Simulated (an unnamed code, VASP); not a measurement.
# Cross-check of SnAs between VASP and the unnamed code, part 2 of 2

Aim: how closely do two programs agree when they are given the same cell, functional and k mesh? The cell is taken from a series of runs on this material, whose earlier steps may have relaxed, scaled, displaced or heated it; both programs get it as it stands.

VASP 6.6.1 and the unnamed code.

So far: Set-up; VASP: zone-centre phonons, LDA, pair 1; the unnamed code: zone-centre phonons, LDA, pair 1.

### 4. Side by side

Known differences besides the potentials themselves: the data sets hold 29 valence electrons in the unnamed code (on its default PAW (the set named soft_2) files) and 19 in VASP; the cutoff is 260 eV in the unnamed code and 500 eV in VASP; VASP's log shows a relativistic correction to its local exchange, the unnamed code's none; the unnamed code's log warns that its cutoff lies below the recommended one. Total energies have different zeros and are not compared.

The two programs side by side:

```csv
quantity,unnamed code,VASP,difference
optical mode 1 to 3 (cm⁻¹),100.4,98.2,+2.24 %
```

Modes are paired by rising frequency, not by their patterns, so a pair may set unlike modes beside each other; they are those without the splitting of longitudinal modes.

### 5. The unnamed code: zone-centre phonons, LDA, pair 2

Second derivatives magnify differences that forces hide, and they need a tight electronic threshold.

The cell is taken from a series of runs on this material, whose earlier steps may have relaxed, scaled, displaced or heated it; both programs get it as it stands.

Input file input.yaml:

```yaml
crystal:
  lattice:
    - [0.0, 2.8402232704, 2.8402232704]
    - [2.8402232704, 0.0, 2.8402232704]
    - [2.8402232704, 2.8402232704, 0.0]
  atoms:
    - { symbol: Sn, position: [0.5, 0.5, 0.5] }
    - { symbol: As, position: [0.0, 0.0, 0.0] }
kpoints:
  mp_grid: { grid: [6, 6, 6] }
hamiltonian:
  xc: lda
scf:
  occupations: { method: gaussian, width: 0.1 }
output:
  eigenvalues: true
basis:
  ecutwfc: 260.0
phonons:
  method: dfpt
  qmesh: [2, 2, 2]
  temperatures: { t_max: 1000, t_step: 50 }
  qpath:
    path:
      - [[0.0, 0.0, 0.0], [0.5, 0.0, 0.5], [0.625, 0.25, 0.625]]
      - [[0.375, 0.375, 0.75], [0.0, 0.0, 0.0], [0.5, 0.5, 0.5], [0.5, 0.25, 0.75], [0.5, 0.0, 0.5]]
    npoints: 10
```

Started as:

```
> dft run input.yaml --threads 4 --pin off --max-ram 7168MiB --backend cpu --events-out ev --progress --plain --runs-dir out
```

Numbers of over 12 decimals in the logs are rounded to 6 here.

Log:

```text
[...]
Crystal: 2 atoms, lattice volume = 45.823 Å³
Basis set: ecut = 260 eV, 411 PW (Γ), exchange–correlation on 48×48×48 points (8 copies of the dense FFT grid, shifted against one another)
Bands: 19, of which v1, the nominal top of the filled ones, is band 15 counted from 1 (14 counted from 0)
Symmetry: 48 space group operations
k-points: 16 of 216
[...]
largest difference from the sums on the solved wave vectors: F 4.88e-2 eV, S 8.11e-5 and C_V 3.23e-5 eV/K
  zero-point energy: 0.039861 eV/cell   skipped modes (ω ≤ 0): 3   left out of the sums: 6.25e-5 of the cell's modes: C_V's classical limit lies that fraction below 3 k_B per atom; for a crystal, a wire or a layer, F and S can be off by more, and a phonons.interpolated_qmesh denser along its periods is the remedy for the sampling
[key lines of the parts left out:]
SCF converged after 8 iterations
Free energy (F): -10652.601789 eV
Fermi energy:    10.827123 eV
```

The job ended after 10 s (4 threads of Arm Neoverse N1, shared host; peak memory 0.51 GiB).

### 6. VASP: zone-centre phonons, LDA, pair 2

The same cell, functional (in two slightly different forms), mesh and smearing now go to VASP, with its own data sets.

Input file INCAR:

```
SYSTEM = SnAs
PREC = Accurate
ENCUT = 500
EDIFF = 1E-08
NELM = 120
ISMEAR = 0
SIGMA = 0.1
LREAL = .FALSE.
ALGO = Normal
GGA = PW92
NBANDS = 15
LORBIT = 11
LWAVE = .FALSE.
LCHARG = .FALSE.
ISIF = 2
IBRION = 8
LASPH = .TRUE.
GGA_COMPAT = .FALSE.
KPAR = 2
```

Input file POSCAR:

```
SnAs
1.0
    0.0000000000      2.8402232704      2.8402232704
    2.8402232704      0.0000000000      2.8402232704
    2.8402232704      2.8402232704      0.0000000000
Sn As
1 1
Direct
    0.5000000000      0.5000000000      0.5000000000
    0.0000000000      0.0000000000      0.0000000000
```

Input file KPOINTS:

```
Automatic mesh
0
Gamma
6 6 6
0 0 0
```

The projector-augmented-wave data sets are Sn_d and As (LDA family, release 64).

Started as:

```
> mpirun -np 2 vasp_std
```

Log:

```text
[banner, memory and clock lines left out]
running    2 mpi-ranks, on    1 nodes
[...]
[... a notice as in an earlier step ...]

 LDA part: xc-table for (Slater(with rela. corr.)+PW92), standard interpolation
 POSCAR, INCAR and KPOINTS ok, starting setup
[...]
entering main loop
       N       E                     dE             d eps       ncg     rms          rms(c)
[... 13 cycles as in an earlier step ...]
   1 F= -.10013031E+02 E0= -.10010546E+02  d E =-.496866E-02
 Linear response reoptimize wavefunctions to high precision
[... 3 cycles as in an earlier step ...]
 Linear response DOF=           2
 Linear response progress:
  Degree of freedom:   1/  2
       N       E                     dE             d eps       ncg     rms          rms(c)
[... 10 cycles as in an earlier step ...]
 first order change of Fermi-energy  -0.70841E-03
 force on displaced ion       1 direction 1 :  -1.625   0.000   0.000
 Linear response progress:
  Degree of freedom:   2/  2
       N       E                     dE             d eps       ncg     rms          rms(c)
[... 10 cycles as in an earlier step ...]
 first order change of Fermi-energy   0.10994E-02
 force on displaced ion       2 direction 1 :  -1.631   0.000   0.000
 Linear response finished
```

From OUTCAR (step 6):

```text
[... 4 parts as in an earlier step ...]
```

### 7. Comparison

What differs besides the data sets and the points named for the pairs above, as far as they apply: VASP's run holds the zone centre alone; the data sets hold 29 valence electrons in the unnamed code (on its default PAW (the set named soft_2) files) and 19 in VASP. Total energies have different zeros and are not compared.

The two programs side by side:

```csv
quantity,unnamed code,VASP,difference
optical mode 1 to 3 (cm⁻¹),100.4,98.2,+2.24 %
```

Modes are paired by rising frequency, not by their patterns, so a pair may set unlike modes beside each other; they are those without the splitting of longitudinal modes.

### 8. What came out

- r.m.s. difference of the optical zone-centre modes, each program's sorted by frequency (zone-centre phonons, LDA, pair 1): 2.2 cm⁻¹
- difference in optical mode 1 to 3 (zone-centre phonons, LDA, pair 1): +2.2 %
- r.m.s. difference of the optical zone-centre modes, each program's sorted by frequency (zone-centre phonons, LDA, pair 2): 2.2 cm⁻¹
- difference in optical mode 1 to 3 (zone-centre phonons, LDA, pair 2): +2.2 %

What this shows: The r.m.s. difference of the optical zone-centre modes, each program's sorted by frequency is 2.2 cm⁻¹ (zone-centre phonons, LDA, pair 1). The data sets hold unlike numbers of valence electrons (29 in the unnamed code and 19 in VASP), so part of the differences may come from the potentials. Among the rows given in per cent, the largest difference of the zone-centre phonons, LDA, pair 1 pair is in optical mode 1 to 3, +2.2 %. Among the rows given in per cent, the largest difference of the zone-centre phonons, LDA, pair 2 pair is in optical mode 1 to 3, +2.2 %. Pairs 1 and 2 hold one cell, so they aren't independent. How closely two codes agree says nothing of how well the functional describes the real material.

[Lines on the potential files, build, host, timing and source positions are cut from VASP's logs without a mark.]

[Logs are printed without paths, hosts, clocks, repeated set-up lines and the standing remarks that a program may print on its own settings, such as how far it seeks lower states.]

[Hosts, paths, dates, database ids (printed as entryN), source tags and the programs' standing remarks are cut or masked in the printed files.]

[VASP runs that did not converge can be left out without a line of their own.]
